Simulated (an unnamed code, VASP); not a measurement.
# Cross-check of Ba8F15 (V_F) between VASP and the unnamed code, part 2 of 2

Wanted: the spread between two codes on one cell, functional and k mesh. The cell is taken from a series of runs on this material, whose earlier steps may have relaxed, scaled, displaced or heated it; both programs get it as it stands.

VASP 6.6.1 and the unnamed code.

So far. Step 2 (VASP: single point, PBE0): The run ends at a pressure of 5.71 GPa, with forces up to 0.20 eV/Å.

## Step 3: unnamed code: single point, PBE0

Level of this step: the unnamed code beside VASP: Kohn-Sham DFT, plane waves, PBE0 (unnamed code).

The unnamed code runs on its default PAW (the set named soft_2) files.

The same cell, functional and mesh now go to the unnamed code.

File input.yaml:

```yaml
crystal:
  checkpoint: "../qm1.relax.run"
  host: checkpoint
total_charge: -1
basis:
  ecutwfc: 420
  xc_grid: 2
hamiltonian:
  xc: pbe0
kpoints:
  mp_grid: { grid: [1, 1, 1] }
scf:
  occupations: { method: fixed }
  max_iter: 60
output:
  forces: true
  charged_corrections:
    epsilon: 2.42
    static_epsilon: 8.48
    defect_position: [0.875, 0.375, 0.375]
  eigenvalues: true
  eigenstates: { localisation: true }
  populations: true
checkpoint:
  read: "../qm1.relax.run"
  write: "../qm1.hyb.run"
  compress: false
  write_wavefunctions: false
  write_every: 100000
```

Command:

```console
dft run input.yaml --threads 4 --pin off --max-ram 9420MiB --backend cpu --events-out ev --progress --plain --runs-dir out
```

Numbers of over 12 decimals in the logs are rounded to 6 here.

What it wrote:

```text
Warning: checkpoint.read: hamiltonian.xc differs: saved pbesol, current pbe0; the SCF iterates under this deck's functional from the saved state
crystal.checkpoint: the structure is that of <dir>, a `relax` run, at its step 4: its result, under pbesol at a charge of -1 e; 23 atoms read, 0 with a starting moment; this deck's functional is pbe0; crystal.structure_sha256 for this input is
Engine: dft, aarch64-unknown-linux-gnu
Pseudopotentials: kind: paw
Pseudopotential: Ba, paw, valence charge 10, recommended cutoff 420 eV (normal), Ba.paw
Pseudopotential: F, paw, valence charge 7, recommended cutoff 420 eV (normal), F.paw
Functional definition: PBE0
  parameter a = 0.25
  parameter kappa = 0.804
  parameter beta = 0.066725
  exchange = (1 - a)*pbe_x(kappa = kappa, mu = beta*pi^2/3) + a*exact_x
  correlation = pbe_c(beta = beta)
davidson cushion auto → on  (no smearing: the cushion is to keep the highest requested band from converging to the state above it; pin scf.eigensolver.cushion to override)
Crystal: 23 atoms, lattice volume = 462.492 Å³
Basis set: ecut = 420 eV, 9185 PW (Γ), exchange–correlation on 120×120×120 points (8 copies of the dense FFT grid, shifted against one another)
Bands: 116, of which v1, the nominal top of the filled ones, is band 93 counted from 1 (92 counted from 0)
Symmetry: 1 space group operations
Space group: P1 (ITA 1), of the structure as read, at distance tolerance 7.7e-5 Å
k-points: 1
Non-local potential: Ba, projectors of the file, l = 0: 3, l = 1: 2, l = 2: 2, l = 3: 2
Non-local potential: F, projectors of the file, l = 0: 2, l = 1: 2, l = 2: 1
PAW form: soft (Blöchl's): semilocal exchange-correlation on the pseudo side does not see the compensation charge
PAW frozen core: Ba, regenerated for the run's functional, and the local potential with it (the file was generated under x = pbe(κ = 0.804, μ = 0.219515), c = pbe(β = 0.066725))
PAW frozen core: F, regenerated for the run's functional, and the local potential with it (the file was generated under x = pbe(κ = 0.804, μ = 0.219515), c = pbe(β = 0.066725))
PAW one-centre angular grid: Ba, 194 points (default); XC on 64 Gauss nodes
PAW one-centre angular grid: F, 110 points (default); XC on 64 Gauss nodes
Initial density: read from a saved state, or passed on in memory by an earlier SCF of this step, an earlier step, the calling program or the single point that the run made first
Initial wavefunctions: pseudopotential atomic-orbital guess
Functional: x = pbe(κ = 0.804, μ = 0.219515), c = pbe(β = 0.066725), warm-up for x = 0.75 pbe(κ = 0.804, μ = 0.219515) + 0.25 exact, c = pbe(β = 0.066725)
iter 1 solved again at ethr=3.81e-4 eV; its pass at ethr=1.00e-1 eV (dr2=7.09e-1 eV) is discarded
SCF iter   1: F=—  HF=-59757.783453 eV  |F-HF|=—  |Δ(HF+E_count)|=         —  Δρ=1.20e-2  dr2=4.45e-1  ethr=3.81e-4  ⟨swp⟩=17.0  Hψ=1105  notcnv=0  reapply=1
preconditioner: auto → none  [insulator: Δε(μ)=1.175 eV  Ē_g=12.007 eV  n_scr=112 (ndim 8)  ℏωp=20.4 eV  f_vac=0.089]
SCF iter   2: F=—  HF=-59757.704900 eV  |F-HF|=—  |Δ(HF+E_count)|=   7.86e-2  Δρ=7.07e-3  dr2=1.41e-1  ethr=2.39e-4  ⟨swp⟩=10.0  Hψ=375  notcnv=0
iter 3 solved again at ethr=4.89e-7 eV; its pass at ethr=7.59e-5 eV (dr2=9.09e-4 eV) is discarded
SCF iter   3: F=—  HF=-59757.665006 eV  |F-HF|=—  |Δ(HF+E_count)|=   3.99e-2  Δρ=5.65e-4  dr2=1.04e-3  ethr=4.89e-7  ⟨swp⟩=7.0  Hψ=787  notcnv=0  defer=1
SCF iter   4: F=—  HF=-59757.665168 eV  |F-HF|=—  |Δ(HF+E_count)|=   1.62e-4  Δρ=2.52e-4  dr2=3.61e-4  ethr=4.89e-7  ⟨swp⟩=6.0  Hψ=306  notcnv=0
SCF iter   5: F=-59757.665172 eV  HF=-59757.665177 eV  |F-HF|=4.84e-6  |Δ(HF+E_count)|=   9.32e-6  Δρ=6.67e-5  dr2=1.40e-5  ethr=1.94e-7  ⟨swp⟩=5.0  Hψ=298  notcnv=0
SCF 1 stopped early in 5 iterations: F = -59757.665172 eV  dr2 = 1.40e-5
  greatest PAW one-centre occupation: 0.957 electrons in one spin orbital (limit 2), on the Ba atom at site 3 (counted from 0), in its partial waves of l = 0
Initial density: handed on by an earlier stage of this run
Initial wavefunctions: those handed on with the density
Functional: x = 0.75 pbe(κ = 0.804, μ = 0.219515) + 0.25 exact, c = pbe(β = 0.066725)
Exchange kernel: α = 0.2500, full range, Wigner–Seitz truncation, v(0) = 2073.2351 eV·Å³, q-mesh 1×1×1, nearest image of the exchange supercell L = 8.68 Å, pair-density grid 36×36×36, without the augmentation charges, whose exchange is taken in its separable form (sized by the pseudopotential files, 48×48×48 at the most)
Frozen-core exchange: fock
SCF iter   1: F=—  HF=-59787.705782 eV  |F-HF|=—  |Δ(HF+E_count)|=         —  Δρ=7.67e-3  dr2=3.60e-1  ethr=7.54e-8  ⟨swp⟩=15.0  Hψ=1010  notcnv=0
preconditioner: auto → none  [insulator: Δε(μ)=2.344 eV  Ē_g=14.785 eV  n_scr=112 (ndim 8)  ℏωp=20.4 eV  f_vac=0.093]
SCF iter   2: F=—  HF=-59787.588064 eV  |F-HF|=—  |Δ(HF+E_count)|=   1.18e-1  Δρ=2.38e-3  dr2=2.90e-2  ethr=7.54e-8  ⟨swp⟩=10.0  Hψ=800  notcnv=0
SCF iter   3: F=—  HF=-59787.659735 eV  |F-HF|=—  |Δ(HF+E_count)|=   7.17e-2  Δρ=9.82e-4  dr2=6.14e-3  ethr=7.54e-8  ⟨swp⟩=8.0  Hψ=683  notcnv=0
SCF iter   4: F=—  HF=-59787.657865 eV  |F-HF|=—  |Δ(HF+E_count)|=   1.87e-3  Δρ=1.10e-4  dr2=3.64e-4  ethr=7.54e-8  ⟨swp⟩=5.0  Hψ=492  notcnv=0
[...]
greatest PAW one-centre occupation: 0.957 electrons in one spin orbital (limit 2), on the Ba atom at site 9 (counted from 0), in its partial waves of l = 0
hybrid outer 1: dexx = +9.224e-2 eV, tail = 2.45e-4 eV
Exchange kernel: α = 0.2500, full range, Wigner–Seitz truncation, v(0) = 2073.2351 eV·Å³, q-mesh 1×1×1, nearest image of the exchange supercell L = 8.68 Å, pair-density grid 36×36×36, without the augmentation charges, whose exchange is taken in its separable form (sized by the pseudopotential files, 48×48×48 at the most)
Frozen-core exchange: fock
SCF iter   1: F=—  HF=-59787.658713 eV  |F-HF|=—  |Δ(HF+E_count)|=         —  Δρ=3.68e-5  dr2=1.62e-5  ethr=6.58e-7  ⟨swp⟩=5.0  Hψ=271  notcnv=0
preconditioner: auto → none  [insulator: Δε(μ)=2.351 eV  Ē_g=14.686 eV  n_scr=112 (ndim 8)  ℏωp=20.4 eV  f_vac=0.099]
SCF iter   2: F=—  HF=-59787.658726 eV  |F-HF|=—  |Δ(HF+E_count)|=   1.37e-5  Δρ=2.84e-5  dr2=2.37e-6  ethr=8.01e-9  ⟨swp⟩=6.0  Hψ=457  notcnv=0
SCF iter   3: F=—  HF=-59787.658727 eV  |F-HF|=—  |Δ(HF+E_count)|=   8.64e-7  Δρ=1.19e-5  dr2=3.44e-7  ethr=1.20e-9  ⟨swp⟩=5.0  Hψ=299  notcnv=0
SCF iter   4: F=—  HF=-59787.658727 eV  |F-HF|=—  |Δ(HF+E_count)|=   1.12e-7  Δρ=4.58e-6  dr2=4.21e-8  ethr=1.68e-10  ⟨swp⟩=7.0  Hψ=414  notcnv=0
SCF iter   5: F=-59787.658727 eV  HF=-59787.658727 eV  |F-HF|=4.95e-10  |Δ(HF+E_count)|=   1.24e-8  Δρ=1.34e-6  dr2=4.13e-9  ethr=2.19e-11  ⟨swp⟩=8.0  Hψ=342  notcnv=0
SCF 3 converged in 5 iterations: F = -59787.658727 eV  dr2 = 4.13e-9
  Residual-converged pass: ⟨swp⟩=3.0  Hψ=326  notcnv=0  max |occ|·‖R‖ = 1.4e-6 eV (tolerance 1.5e-6 eV)  dr2=4.26e-9  dr2_onsite=3.66e-10  max |Δocc| = 0.0e0
hybrid outer 2: dexx = +4.027e-6 eV, tail = 4.51e-8 eV, Δε = 3.72e-3 eV (about 7.34e-5 eV left of the loop's levels), ΔF = 2.11e-3 eV/Å (tail 3.26e-4)
WARN: the filled states extend beyond the cell (their overlap across the Brillouin zone is 0.396, against 0 in a metal and nearly 1 for localised states). With one k-point a hybrid's gap, moments and forces can then be wrong. Use a denser k-mesh, or a larger cell for a defect
hybrid SCF converged: 2 outer / 12 inner (+5 warm-up), last move |dexx| = 4.03e-6 eV, tail = 4.51e-8 eV
Stability not checked: this state was not tested for a lower state beside it, because the functional holds exact exchange (a hybrid, or Hartree-Fock), whose exchange loop this test does not read (fock_operator; see scf.lower_state_search)
Free energy (F): -59787.658727 eV
Frozen-core exchange: fock
Harris-Foulkes:  -59787.658727 eV  (|F-HF|=4.95e-10)
Internal energy: -59787.658727 eV  (E = F + TS)
E sigma→0 (E₀):  -59787.658727 eV
Fermi energy:    8.559643 eV
--- Per-component energies (eV) ---
  E_band       = -1188.994815
  E_kinetic    = 4509.668080
  E_local      = -12062.789688  (includes V_loc(G=0)·N_el)
  E_nonlocal   = 1536.154610
  E_hartree    = 4608.156209
  E_xc         = -1983.781458
  E_vxc        = -2052.505556  (∫ρ·V_xc dr)
  E_exx        = -632.136919  (= α·E_x^exact, valence–valence)
  E_paw        = -44803.016170  (= ΣΔE_a)
  E_vpaw       = -1071.590396  (= ΣTr[D̂ρ^β])
  E_aug_tail   = 0.030791  (compensation charges beyond the density's cutoff)
  E_ewald      = -10958.293890
  E_core_change = -1.650281  (= ΣΔE_core)
  E_smearing   = -0.000000  (= −TS)
  E_closure    = -0.000012  (closes the sum)
  E_deformation_potential = -15.059028  (in the stress; not in F)
  Σ components = -59787.658727   (vs F -59787.658727, Δ=0.00e0)
--- Forces (eV/Å), atoms counted from 1 ---
  atom   1  Ba     0.00624433    -0.00584664    -0.00623881
  atom   2  F     -0.09167361     0.00010352     0.00031746
  atom   3  F     -0.02589695     0.00005286    -0.00026252
  atom   4  Ba     0.08430714    -0.08358666     0.08351207
  atom   5  F      0.00117596     0.09037259    -0.00026490
  atom   6  F      0.00018126     0.02648659     0.00103595
  atom   7  Ba     0.08301420     0.08362265    -0.08464263
  atom   8  F     -0.00006941     0.00017719     0.09059770
  atom   9  F     -0.00015642     0.00034253     0.02566900
  atom  10  Ba    -0.08377019    -0.08347518    -0.08381788
  atom  11  F     -0.00173288    -0.00144324    -0.00007177
  atom  12  F     -0.00066693    -0.00004347    -0.00022941
  atom  13  Ba     0.00616354     0.00580844     0.00670466
  atom  14  F      0.00031561    -0.00011920    -0.00002068
  atom  15  Ba    -0.00603468    -0.00586437     0.00675984
  atom  16  F      0.00076430     0.00045586    -0.09052746
  atom  17  F     -0.00035540     0.00061165    -0.02722861
  atom  18  Ba    -0.00593483     0.00578347    -0.00608537
  atom  19  F      0.00115876    -0.09182210     0.00025704
  atom  20  F     -0.00000816    -0.02509536     0.00075356
  atom  21  Ba    -0.08396141     0.08308733     0.08375843
  atom  22  F      0.09021641     0.00082086    -0.00046783
  atom  23  F      0.02674209    -0.00045251     0.00047219
  max |Σ_I F_I| component: 2.32e-5 eV/Å
--- Charged-cell corrections in eV (Makov–Payne, q = -1.000 e, ε = 2.420 of the electrons, 8.480 with the ions) ---
  F (periodic)     = -59787.658727  (uncorrected; the corrections below are reported, never added to it)
  E_corr1          = +1.111163  (monopole, q²α_M/2εL)
  F Makov-Payne    = n/a  (the rows are of the electrons' constant alone; dft place-levels tells what screens the charge)
  no potential alignment in this run, which stands beside a crystal: run the host's input off dft write-host-input, and read the two finished runs by dft place-levels (neither reads a slab, a wire or a sheet, whose cell leaves a vacuum)
--- Band table (eV) ---
  k-point 0: bands = [... 89 lower, 1.0778, 1.0779, 1.0780, 8.5596, 10.9086, 10.9097, 10.9104, 11.4433, ... 19 higher]
--- Löwdin populations: 23 sites ---
  site symbol       q [e]
     0     Ba      8.2273
     1      F      7.8246
     2      F      7.8262
     3     Ba      8.4569
     4      F      7.8246
     5      F      7.8262
     6     Ba      8.4566
     7      F      7.8246
     8      F      7.8262
     9     Ba      8.4572
    10      F      7.8259
    11      F      7.8196
    12     Ba      8.2273
    13      F      7.8187
    14     Ba      8.2273
    15      F      7.8246
    16      F      7.8262
    17     Ba      8.2273
    18      F      7.8246
    19      F      7.8262
    20     Ba      8.4570
    21      F      7.8246
    22      F      7.8262
  spilling = 0.010183 (of n_electrons = 186.000000)
```

Elapsed: 19 s, on 4 threads of Arm Neoverse V1, shared host; peak memory 0.79 GiB.

## Step 4: Differences

Known differences besides the potentials themselves: exact exchange at q = 0 is treated differently, which shows on coarse meshes; VASP keeps PBE cores, the unnamed code makes them for the functional; fixed occupations in the unnamed code, narrow Gaussian smearing in VASP; the cutoff is 420 eV in the unnamed code and 520 eV in VASP (PREC = Accurate, projectors in real space); VASP takes a coarser grid for exact exchange (PRECFOCK = Fast). Total energies have different zeros and are not compared.

Compared:

```csv
quantity,unnamed code,VASP,difference
gap on the k mesh (eV),2.349,2.547,-0.198
```

Forces on 7 of the 23 atoms, those with the largest forces and the largest differences (eV/Å; atoms numbered as in POSCAR):

```csv
atom,"unnamed code x, y, z","VASP x, y, z"
Ba2,"0.084, -0.084, 0.084","0.116, -0.115, 0.115"
Ba3,"0.083, 0.084, -0.085","0.114, 0.115, -0.117"
Ba4,"-0.084, -0.083, -0.084","-0.116, -0.116, -0.116"
Ba8,"-0.084, 0.083, 0.084","-0.116, 0.115, 0.115"
F9,"-0.092, 0.000, 0.000","-0.066, -0.001, 0.001"
F13,"0.000, 0.000, 0.091","-0.002, -0.002, 0.063"
F20,"0.001, -0.092, 0.000","0.000, -0.067, 0.001"
```

The forces differ by 16 meV/Å r.m.s., which is 30.5 % of the r.m.s. force of 0.052 eV/Å (both taken over all components). A gap on the mesh is an upper bound, since the band edges may lie between its points. The cell carries a charge of -1 e against a uniform background, so its pressure also hangs on how the neutralising background is counted, and in a defect's cell a gap may be the spacing between its levels.

## Step 5: Results

| Property | Result |
| --- | --- |
| r.m.s. force difference (single point, PBE0) | 16 meV/Å |
| difference in gap on the k mesh (single point, PBE0) | -0.20 eV |

What this shows: The difference in gap on the k mesh is -0.20 eV (single point, PBE0), beyond the 0.08 eV picked in this series as the mark of a large difference. By the marks of this series, far apart in the single point, PBE0 pair: the r.m.s. force difference, 16 meV/Å and the difference in gap on the k mesh, -0.20 eV. What causes the difference of the single point, PBE0 pair stays open here. How closely two codes agree says nothing of how well the functional describes the real material.

[Lines on the potential files, build, host, timing and source positions are cut from VASP's logs without a mark.]

[Logs are printed without paths, hosts, clocks, repeated set-up lines and the standing remarks that a program may print on its own settings, such as how far it seeks lower states.]

[Hosts, paths, dates, database ids (printed as entryN), source tags and the programs' standing remarks are cut or masked in the printed files.]

[VASP runs that did not converge can be left out without a line of their own.]
